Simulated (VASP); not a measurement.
**Cr2CdSe4: magnetic orders**

Is Cr2CdSe4 a ferromagnet or an antiferromagnet at this level? The start is a cell from a database of measured crystal structures.

Method: PBE, DFT+U (Cr d 3.5 eV), spin-polarised, from parallel moments; plane waves and PAW (Cr_pv, Cd, Se), in the first sound run; inputs show where later runs differ, in VASP 6.6.1.

### Step 1. Starting point

The structure is cubic, space group Fd-3m (No. 227). Conventional cell: a = 10.740 Å, b = 10.740 Å, c = 10.740 Å, α = 90.00°, β = 90.00°, γ = 90.00°. Cr has 6 Se at 2.54 Å nearest. Cd has 4 Se at 2.59 Å nearest. Nearest to Se lie 3 Cr at 2.54 Å and 1 Cd at 2.59 Å. Farther neighbours and most contacts between anions are not listed.

Structure file:

```xyz
14
Lattice="0.0000 5.3700 5.3700 5.3700 0.0000 5.3700 5.3700 5.3700 0.0000" Properties=species:S:1:pos:R:3 pbc="T T T"
Cr    6.7125    6.7125    6.7125
Cr    6.7125    4.0275    4.0275
Cr    4.0275    4.0275    6.7125
Cr    4.0275    6.7125    4.0275
Cd    0.0000    0.0000    0.0000
Cd    2.6850    2.6850    2.6850
Se    4.1822    4.1822    4.1822
Se    9.2428    6.8672    6.8672
Se    6.5578    6.5578    4.1822
Se    6.8672    9.2428    6.8672
Se    4.1822    6.5578    6.5578
Se    9.2428    9.2428    9.2428
Se    6.5578    4.1822    6.5578
Se    6.8672    6.8672    9.2428
```

### Step 2. Magnetic order, start order ferro

Each run starts from other signs of the moments at the same geometry and cutoff; gentle mixing helps it keep them. Any wave vector in a name is a fraction of the reciprocal vectors of the first cell as typed.

Input file INCAR:

```
SYSTEM = Cr2CdSe4
PREC = Normal
ENCUT = 350
EDIFF = 1E-06
NELM = 150
ISMEAR = -1
SIGMA = 0.1
LREAL = .FALSE.
ALGO = Normal
GGA = PE
NBANDS = 77
ISPIN = 2
MAGMOM = 3 3 3 3 0 0 0 0 0 0 0 0 0 0
LDAU = .TRUE.
LDAUTYPE = 2
LDAUL = 2 -1 -1
LDAUU = 3.5 0 0
LDAUJ = 0 0 0
LDAUPRINT = 1
LASPH = .TRUE.
LMAXMIX = 4
LORBIT = 11
LWAVE = .FALSE.
LCHARG = .TRUE.
KPAR = 4
AMIX = 0.2
BMIX = 1E-04
AMIX_MAG = 0.8
BMIX_MAG = 1E-04
```

Input file POSCAR:

```
Cr2CdSe4
1.0
    0.0000000000      5.3700000000      5.3700000000
    5.3700000000      0.0000000000      5.3700000000
    5.3700000000      5.3700000000      0.0000000000
Cr Cd Se
4 2 8
Direct
    0.6250000000      0.6250000000      0.6250000000
    0.1250000000      0.6250000000      0.6250000000
    0.6250000000      0.6250000000      0.1250000000
    0.6250000000      0.1250000000      0.6250000000
    0.0000000000      0.0000000000      0.0000000000
    0.2500000000      0.2500000000      0.2500000000
    0.3894000000      0.3894000000      0.3894000000
    0.4182000000      0.8606000000      0.8606000000
    0.3894000000      0.3894000000      0.8318000000
    0.8606000000      0.4182000000      0.8606000000
    0.8318000000      0.3894000000      0.3894000000
    0.8606000000      0.8606000000      0.8606000000
    0.3894000000      0.8318000000      0.3894000000
    0.8606000000      0.8606000000      0.4182000000
```

Input file KPOINTS:

```
Automatic mesh
0
Gamma
6 6 6
0 0 0
```

The projector-augmented-wave data sets are Cr_pv, Cd and Se (PBE family, release 64).

Launch:

```sh
$ mpirun -np 4 vasp_std
```

The program printed:

```text
[banner, memory and clock lines left out]
running    4 mpi-ranks, on    1 nodes
 distrk:  each k-point on    1 cores,    4 groups
 distr:  one band on    1 cores,    1 groups

 POSCAR found type information on POSCAR CrCdSe
 POSCAR found :  3 types and      14 ions
 LDA part: xc-table for (Slater+PW92), standard interpolation
 POSCAR, INCAR and KPOINTS ok, starting setup
 FFT: planning ... GRIDC
 FFT: planning ... GRID_SOFT
 FFT: planning ... GRID
 WAVECAR not read
 entering main loop
       N       E                     dE             d eps       ncg     rms          rms(c)
DAV:   1     0.948938348323E+03    0.94894E+03   -0.49527E+04  5832   0.111E+03
DAV:   2     0.207406311065E+02   -0.92820E+03   -0.88399E+03  5376   0.340E+02
DAV:   3    -0.658486368897E+02   -0.86589E+02   -0.84618E+02  5963   0.102E+02
DAV:   4    -0.684088927231E+02   -0.25603E+01   -0.25475E+01  5816   0.160E+01
DAV:   5    -0.684623434268E+02   -0.53451E-01   -0.53413E-01  6527   0.235E+00    0.252E+01
DAV:   6    -0.665021623163E+02    0.19602E+01   -0.29044E+01  6134   0.262E+01    0.151E+01
DAV:   7    -0.668606960599E+02   -0.35853E+00   -0.34552E+00  5620   0.848E+00    0.124E+01
DAV:   8    -0.669331224713E+02   -0.72426E-01   -0.12390E+00  5865   0.502E+00    0.831E+00
DAV:   9    -0.670242590107E+02   -0.91137E-01   -0.38125E-01  5771   0.361E+00    0.271E+00
DAV:  10    -0.670467396392E+02   -0.22481E-01   -0.20786E-02  5723   0.849E-01    0.106E+00
DAV:  11    -0.670513233446E+02   -0.45837E-02   -0.14109E-02  5880   0.770E-01    0.424E-01
DAV:  12    -0.670519892096E+02   -0.66587E-03   -0.54798E-03  5649   0.314E-01    0.179E-01
DAV:  13    -0.670522058034E+02   -0.21659E-03   -0.70334E-04  6137   0.101E-01    0.114E-01
DAV:  14    -0.670523473277E+02   -0.14152E-03   -0.97845E-05  6902   0.438E-02    0.661E-02
DAV:  15    -0.670523948512E+02   -0.47524E-04   -0.32894E-05  5628   0.247E-02    0.261E-02
DAV:  16    -0.670523991663E+02   -0.43151E-05   -0.99991E-06  5864   0.155E-02    0.865E-03
DAV:  17    -0.670524001242E+02   -0.95787E-06   -0.21701E-06  4257   0.608E-03
   1 F= -.67052400E+02 E0= -.67047840E+02  d E =-.912124E-02  mag=    12.0023
```

Run time: 81 s. Hardware: 4 MPI ranks of AMD EPYC 9R45, shared host; peak memory 1.8 GiB; 5.3 min of CPU time.

The logs omit lines about the potential files and the build; timing stands in the text.

From OUTCAR (step 2):

```text
ion  position               nearest neighbor table
   1  0.625  0.625  0.625-   8 2.54   9 2.54  10 2.54  11 2.54  13 2.54  14 2.54
   2  0.125  0.625  0.625-   7 2.54  12 2.54  10 2.54   9 2.54  13 2.54  14 2.54
   3  0.625  0.625  0.125-   7 2.54  12 2.54  10 2.54  11 2.54   8 2.54  13 2.54
   4  0.625  0.125  0.625-   7 2.54  12 2.54   9 2.54  11 2.54   8 2.54  14 2.54
   5  0.000  0.000  0.000-   8 2.59  10 2.59  14 2.59  12 2.59
   6  0.250  0.250  0.250-   9 2.59  11 2.59  13 2.59   7 2.59
   7  0.389  0.389  0.389-   2 2.54   3 2.54   4 2.54   6 2.59
   8  0.418  0.861  0.861-   1 2.54   3 2.54   4 2.54   5 2.59
   9  0.389  0.389  0.832-   1 2.54   2 2.54   4 2.54   6 2.59
  10  0.861  0.418  0.861-   1 2.54   2 2.54   3 2.54   5 2.59
  11  0.832  0.389  0.389-   1 2.54   3 2.54   4 2.54   6 2.59
  12  0.861  0.861  0.861-   2 2.54   3 2.54   4 2.54   5 2.59
  13  0.389  0.832  0.389-   1 2.54   2 2.54   3 2.54   6 2.59
  14  0.861  0.861  0.418-   1 2.54   2 2.54   4 2.54   5 2.59

  LATTYP: Found a face centered cubic cell.
 ALAT       =    10.7400000000

 Subroutine GETGRP returns: Found 48 space group operations
 (whereof 24 operations were pure point group operations)

The static configuration has the point symmetry T_d .
 The point group associated with its full space group is O_h .

 Found     16 irreducible k-points:

   k-points           NKPTS =     16   k-points in BZ     NKDIM =     16   number of bands    NBANDS=     77

   dimension x,y,z NGX =    36 NGY =   36 NGZ =   36
   dimension x,y,z NGXF=    72 NGYF=   72 NGZF=   72

   ENCUT  =  350.0 eV  25.72 Ry    5.07 a.u.  11.58 11.58 11.58*2*pi/ulx,y,z

   NELECT =     120.0000    total number of electrons

 k-points in reciprocal lattice and weights: Automatic mesh
   0.00000000  0.00000000  0.00000000       0.005
   0.16666667  0.00000000  0.00000000       0.037
   0.33333333  0.00000000  0.00000000       0.037
   0.50000000  0.00000000  0.00000000       0.019
   0.16666667  0.16666667  0.00000000       0.028
   0.33333333  0.16666667  0.00000000       0.111
   0.50000000  0.16666667  0.00000000       0.111
  -0.33333333  0.16666667  0.00000000       0.111
  -0.16666667  0.16666667  0.00000000       0.056
[...]
-0.33333333  0.33333333  0.16666667       0.111
  -0.33333333  0.50000000  0.16666667       0.056

atom =   1  type =  1  l = 2

 onsite density matrix

spin component  1

  0.9102 -0.0035 -0.0036 -0.0035  0.0000
 -0.0035  0.9102  0.0018 -0.0035 -0.0031
 -0.0036  0.0018  0.4355  0.0018  0.0000
 -0.0035 -0.0035  0.0018  0.9102  0.0031
  0.0000 -0.0031  0.0000  0.0031  0.4355

spin component  2

  0.0257  0.0007 -0.0039  0.0007 -0.0000
  0.0007  0.0257  0.0019  0.0007 -0.0033
 -0.0039  0.0019  0.1813  0.0019  0.0000
  0.0007  0.0007  0.0019  0.0257  0.0033
 -0.0000 -0.0033  0.0000  0.0033  0.1813

 occupancies and eigenvectors

  o =  0.0248  v =  0.0000  0.0000  0.0000  0.0000  0.0000  0.7138 -0.6996  0.0264 -0.0142 -0.0146      0.0000  0.0000  0.0000  0.0000  0.0000  0.0000  0.0000  0.0000  0.0000  0.0000
  o =  0.0248  v =  0.0000  0.0000  0.0000  0.0000  0.0000  0.3957  0.4203  0.0146 -0.8160  0.0264      0.0000  0.0000  0.0000  0.0000  0.0000  0.0000  0.0000  0.0000  0.0000  0.0000
  o =  0.0271  v =  0.0000  0.0000  0.0000  0.0000  0.0000  0.5774  0.5774 -0.0000  0.5774 -0.0000      0.0000  0.0000  0.0000  0.0000  0.0000  0.0000  0.0000  0.0000  0.0000  0.0000
  o =  0.1815  v =  0.0000  0.0000  0.0000  0.0000  0.0000 -0.0247  0.0123  0.9995  0.0123 -0.0000      0.0000  0.0000  0.0000  0.0000  0.0000  0.0000  0.0000  0.0000  0.0000  0.0000
  o =  0.1815  v =  0.0000  0.0000  0.0000  0.0000  0.0000  0.0000 -0.0214  0.0000  0.0214  0.9995      0.0000  0.0000  0.0000  0.0000  0.0000  0.0000  0.0000  0.0000  0.0000  0.0000
  o =  0.4355  v = -0.0000  0.0065 -0.0033 -0.0065  1.0000  0.0000  0.0000  0.0000  0.0000  0.0000      0.0000  0.0000  0.0000  0.0000  0.0000  0.0000  0.0000  0.0000  0.0000  0.0000
  o =  0.4355  v =  0.0075 -0.0037  1.0000 -0.0038  0.0033  0.0000  0.0000  0.0000  0.0000  0.0000      0.0000  0.0000  0.0000  0.0000  0.0000  0.0000  0.0000  0.0000  0.0000  0.0000
  o =  0.9032  v =  0.5774  0.5774 -0.0000  0.5774 -0.0000  0.0000  0.0000  0.0000  0.0000  0.0000      0.0000  0.0000  0.0000  0.0000  0.0000  0.0000  0.0000  0.0000  0.0000  0.0000
  o =  0.9137  v = -0.6983  0.7156  0.0079 -0.0173 -0.0048  0.0000  0.0000  0.0000  0.0000  0.0000      0.0000  0.0000  0.0000  0.0000  0.0000  0.0000  0.0000  0.0000  0.0000  0.0000
  o =  0.9137  v =  0.4231  0.3932 -0.0048 -0.8163 -0.0079  0.0000  0.0000  0.0000  0.0000  0.0000      0.0000  0.0000  0.0000  0.0000  0.0000  0.0000  0.0000  0.0000  0.0000  0.0000

atom =   2  type =  1  l = 2

 onsite density matrix

spin component  1

  0.9102  0.0035  0.0036 -0.0035 -0.0000
  0.0035  0.9102  0.0018  0.0035 -0.0031
  0.0036  0.0018  0.4355 -0.0018  0.0000
 -0.0035  0.0035 -0.0018  0.9102 -0.0031
 -0.0000 -0.0031  0.0000 -0.0031  0.4355

spin component  2

  0.0257 -0.0007  0.0039  0.0007  0.0000
 -0.0007  0.0257  0.0019 -0.0007 -0.0033
  0.0039  0.0019  0.1813 -0.0019 -0.0000
  0.0007 -0.0007 -0.0019  0.0257 -0.0033
  0.0000 -0.0033 -0.0000 -0.0033  0.1813

 occupancies and eigenvectors

  o =  0.0248  v =  0.0000  0.0000  0.0000  0.0000  0.0000 -0.5554  0.2402  0.0206  0.7956  0.0221      0.0000  0.0000  0.0000  0.0000  0.0000  0.0000  0.0000  0.0000  0.0000  0.0000
  o =  0.0248  v =  0.0000  0.0000  0.0000  0.0000  0.0000  0.5980  0.7800 -0.0221  0.1820  0.0206      0.0000  0.0000  0.0000  0.0000  0.0000  0.0000  0.0000  0.0000  0.0000  0.0000
  o =  0.0271  v =  0.0000  0.0000  0.0000  0.0000  0.0000  0.5774 -0.5774  0.0000  0.5774 -0.0000      0.0000  0.0000  0.0000  0.0000  0.0000  0.0000  0.0000  0.0000  0.0000  0.0000
  o =  0.1815  v =  0.0000  0.0000  0.0000  0.0000  0.0000 -0.0247 -0.0123 -0.9995  0.0123  0.0000      0.0000  0.0000  0.0000  0.0000  0.0000  0.0000  0.0000  0.0000  0.0000  0.0000
  o =  0.1815  v =  0.0000  0.0000  0.0000  0.0000  0.0000  0.0000 -0.0214  0.0000 -0.0214  0.9995      0.0000  0.0000  0.0000  0.0000  0.0000  0.0000  0.0000  0.0000  0.0000  0.0000
  o =  0.4355  v =  0.0000  0.0065 -0.0060  0.0065  0.9999  0.0000  0.0000  0.0000  0.0000  0.0000      0.0000  0.0000  0.0000  0.0000  0.0000  0.0000  0.0000  0.0000  0.0000  0.0000
  o =  0.4355  v = -0.0075 -0.0037  0.9999  0.0038  0.0060  0.0000  0.0000  0.0000  0.0000  0.0000      0.0000  0.0000  0.0000  0.0000  0.0000  0.0000  0.0000  0.0000  0.0000  0.0000
  o =  0.9032  v =  0.5774 -0.5774 -0.0000  0.5774  0.0000  0.0000  0.0000  0.0000  0.0000  0.0000      0.0000  0.0000  0.0000  0.0000  0.0000  0.0000  0.0000  0.0000  0.0000  0.0000
[...]
o =  0.1815  v =  0.0000  0.0000  0.0000  0.0000  0.0000  0.0000  0.0214  0.0000  0.0214  0.9995      0.0000  0.0000  0.0000  0.0000  0.0000  0.0000  0.0000  0.0000  0.0000  0.0000
  o =  0.4355  v = -0.0003 -0.0064  0.0441 -0.0067  0.9990  0.0000  0.0000  0.0000  0.0000  0.0000      0.0000  0.0000  0.0000  0.0000  0.0000  0.0000  0.0000  0.0000  0.0000  0.0000
  o =  0.4355  v = -0.0075  0.0041  0.9990 -0.0035 -0.0441  0.0000  0.0000  0.0000  0.0000  0.0000      0.0000  0.0000  0.0000  0.0000  0.0000  0.0000  0.0000  0.0000  0.0000  0.0000
  o =  0.9032  v =  0.5774  0.5774 -0.0000 -0.5774 -0.0000  0.0000  0.0000  0.0000  0.0000  0.0000      0.0000  0.0000  0.0000  0.0000  0.0000  0.0000  0.0000  0.0000  0.0000  0.0000
  o =  0.9137  v = -0.6487 -0.1050 -0.0073 -0.7537 -0.0056  0.0000  0.0000  0.0000  0.0000  0.0000      0.0000  0.0000  0.0000  0.0000  0.0000  0.0000  0.0000  0.0000  0.0000  0.0000
  o =  0.9137  v = -0.4958  0.8097 -0.0056  0.3139  0.0073  0.0000  0.0000  0.0000  0.0000  0.0000      0.0000  0.0000  0.0000  0.0000  0.0000  0.0000  0.0000  0.0000  0.0000  0.0000

 average (electrostatic) potential at core
       1 -72.6698       2 -72.6698       3 -72.6698       4 -72.6698       5 -37.7670
       6 -37.7670       7 -54.0764       8 -54.0764       9 -54.0764      10 -54.0764
      11 -54.0764      12 -54.0764      13 -54.0764      14 -54.0764

 E-fermi :   4.0680

 spin component 1
 k-point     1 :       0.0000    0.0000    0.0000
  band No.  band energies     occupation
    ...
     62       2.2124      1.00000
     63       2.2124      1.00000
     64       3.7718      0.95082
     65       3.7718      0.95082
     66       3.7718      0.95082
     67       5.6422      0.00000
     68       5.6423      0.00000
     69       5.6425      0.00000
     70       5.8800      0.00000
     71       6.0022      0.00000
    ...

 k-point     2 :       0.1667    0.0000    0.0000
  band No.  band energies     occupation
    ...
     62       2.2274      1.00000
     63       2.2819      1.00000
     64       3.2267      0.99978
     65       3.7337      0.96589
     66       3.7337      0.96589
     67       5.0915      0.00004
     68       5.5397      0.00000
     69       5.5398      0.00000
     70       5.7286      0.00000
     71       5.7288      0.00000
    ...

 k-point     3 :       0.3333    0.0000    0.0000
  band No.  band energies     occupation
    ...
     62       2.4198      1.00000
     63       2.5186      1.00000
     64       2.5186      1.00000
     65       3.5500      0.99440
     66       3.5501      0.99440
     67       4.7288      0.00135
     68       5.2098      0.00001
     69       5.2099      0.00001
     70       5.4385      0.00000
     71       5.4387      0.00000
    ...

 k-point     4 :       0.5000    0.0000    0.0000
  band No.  band energies     occupation
    ...
     62       2.4895      1.00000
     63       2.8317      1.00000
     64       2.8318      1.00000
     65       3.2974      0.99955
     66       3.2974      0.99955
     67       4.6162      0.00415
     68       5.0627      0.00005
     69       5.0627      0.00005
     70       5.3298      0.00000
     71       5.3300      0.00000
    ...

 k-point     5 :       0.1667    0.1667    0.0000
  band No.  band energies     occupation
    ...
     62       2.2600      1.00000
     63       2.2600      1.00000
     64       3.1690      0.99988
     65       3.6685      0.98193
     66       3.6685      0.98193
     67       4.9118      0.00022
     68       5.5168      0.00000
     69       5.5169      0.00000
     70       5.5633      0.00000
     71       5.7728      0.00000
    ...

 k-point     6 :       0.3333    0.1667    0.0000
  band No.  band energies     occupation
    ...
     62       2.4086      1.00000
     63       2.4281      1.00000
     64       2.5003      1.00000
     65       3.5135      0.99611
     66       3.5321      0.99532
     67       4.6461      0.00308
     68       5.1267      0.00003
     69       5.2184      0.00001
     70       5.3531      0.00000
     71       5.6026      0.00000
    ...

  Total        9.0313527      9.0313527      9.0313527     -0.0000000     -0.0000000      0.0000000
  in kB       46.7208280     46.7208280     46.7208280     -0.0000000     -0.0000000      0.0000000
  external PRESSURE =      46.7208280 kB  Pullay stress =       0.0000000 kB

  energy-cutoff  :      350.00
  volume of cell :      309.71
      direct lattice vectors                 reciprocal lattice vectors
     0.000000000  5.370000000  5.370000000    -0.093109870  0.093109870  0.093109870
     5.370000000  0.000000000  5.370000000     0.093109870 -0.093109870  0.093109870
     5.370000000  5.370000000  0.000000000     0.093109870  0.093109870 -0.093109870

 POSITION                                       TOTAL-FORCE (eV/Angst)
 -----------------------------------------------------------------------------------
      6.71250      6.71250      6.71250         0.000000      0.000000      0.000000
      6.71250      4.02750      4.02750         0.000000      0.000000      0.000000
      4.02750      4.02750      6.71250         0.000000      0.000000      0.000000
      4.02750      6.71250      4.02750         0.000000      0.000000      0.000000
      0.00000      0.00000      0.00000         0.000000      0.000000      0.000000
      2.68500      2.68500      2.68500         0.000000      0.000000      0.000000
      4.18216      4.18216      4.18216        -0.093132     -0.093132     -0.093132
      9.24284      6.86716      6.86716         0.093132     -0.093132     -0.093132
      6.55784      6.55784      4.18216         0.093132      0.093132     -0.093132
      6.86716      9.24284      6.86716        -0.093132      0.093132     -0.093132
      4.18216      6.55784      6.55784        -0.093132      0.093132      0.093132
      9.24284      9.24284      9.24284         0.093132      0.093132      0.093132
      6.55784      4.18216      6.55784         0.093132     -0.093132      0.093132
      6.86716      6.86716      9.24284        -0.093132     -0.093132      0.093132
 -----------------------------------------------------------------------------------
    total drift:                               -0.000000      0.000000      0.000000

  FREE ENERGIE OF THE ION-ELECTRON SYSTEM (eV)
  ---------------------------------------------------
  free  energy   TOTEN  =       -67.0524001242 eV

  energy  without entropy=      -67.0432788812  energy(sigma->0) =      -67.04783950

 total charge
# of ion       s       p       d       tot
------------------------------------------
    1        0.278   6.258   4.018  10.554
    2        0.278   6.258   4.018  10.554
    3        0.278   6.258   4.018  10.554
    4        0.278   6.258   4.018  10.554
    5        0.458   0.337   9.532  10.327
    6        0.458   0.337   9.532  10.327
    7        1.445   2.432   0.032   3.909
    8        1.445   2.432   0.032   3.909
    9        1.445   2.432   0.032   3.909
   10        1.445   2.432   0.032   3.909
   11        1.445   2.432   0.032   3.909
   12        1.445   2.432   0.032   3.909
   13        1.445   2.432   0.032   3.909
   14        1.445   2.432   0.032   3.909
--------------------------------------------------
tot         13.583  45.164  35.392  94.139

 magnetization (x)
# of ion       s       p       d       tot
------------------------------------------
    1        0.046   0.043   3.153   3.241
    2        0.046   0.043   3.153   3.241
    3        0.046   0.043   3.153   3.241
    4        0.046   0.043   3.153   3.241
    5        0.005   0.002  -0.009  -0.002
    6        0.005   0.002  -0.009  -0.002
    7       -0.009  -0.152   0.009  -0.153
    8       -0.009  -0.152   0.009  -0.153
    9       -0.009  -0.152   0.009  -0.153
   10       -0.009  -0.152   0.009  -0.153
   11       -0.009  -0.152   0.009  -0.153
   12       -0.009  -0.152   0.009  -0.153
   13       -0.009  -0.152   0.009  -0.153
   14       -0.009  -0.152   0.009  -0.153
--------------------------------------------------
tot          0.121  -1.043  12.662  11.740

[... 6 further parts left out ...]
```

The magnetic state follows from one typed start and may not be the lowest. The gap is read on the k-mesh alone, so it is an upper bound where the band edges lie off the mesh.

Numbers from this step:

```yaml
electronic_cycles: 17
electrons: 120
free_energy_toten: -67.0524 eV
energy_at_zero_smearing: -67.0478 eV
fermi_energy: 4.068 eV
moment_of_the_cell_from_the_last_line_of_the_log: 12.00 μB
metallic: no
gap_on_the_k_mesh: 0.5823 eV
least_direct_gap_on_the_k_mesh: 0.8186 eV
```

Spin moment in the PAW sphere by atom:

```
atom  spin moment in the PAW sphere (μB)
 Cr1                                3.24
 Cr2                                3.24
 Cr3                                3.24
 Cr4                                3.24
 Cd5                                0.00
 Cd6                                0.00
 Se7                               -0.15
 Se8                               -0.15
 Se9                               -0.15
Se10                               -0.15
Se11                               -0.15
Se12                               -0.15
Se13                               -0.15
Se14                               -0.15
```

Force by atom:

```
atom  x (eV/Å)  y (eV/Å)  z (eV/Å)   size
 Cr1     0.000     0.000     0.000  0.000
 Cr2     0.000     0.000     0.000  0.000
 Cr3     0.000     0.000     0.000  0.000
 Cr4     0.000     0.000     0.000  0.000
 Cd5     0.000     0.000     0.000  0.000
 Cd6     0.000     0.000     0.000  0.000
 Se7    -0.093    -0.093    -0.093  0.161
 Se8     0.093    -0.093    -0.093  0.161
 Se9     0.093     0.093    -0.093  0.161
Se10    -0.093     0.093    -0.093  0.161
Se11    -0.093     0.093     0.093  0.161
Se12     0.093     0.093     0.093  0.161
Se13     0.093    -0.093     0.093  0.161
Se14    -0.093    -0.093     0.093  0.161
```

[end of part 1 of 3]

[Lines on the potential files, build, host, timing and source positions are cut from VASP's logs without a mark.]

[Logs are printed without paths, hosts, clocks, repeated set-up lines and the standing remarks that a program may print on its own settings, such as how far it seeks lower states.]

[Hosts, paths, dates, database ids (printed as entryN), source tags and the programs' standing remarks are cut or masked in the printed files.]

[Runs that stopped without an error message from VASP are left out.]

[In band tables of VASP the shares of atoms and orbitals are scaled to a sum of 1 inside the atoms' spheres.]
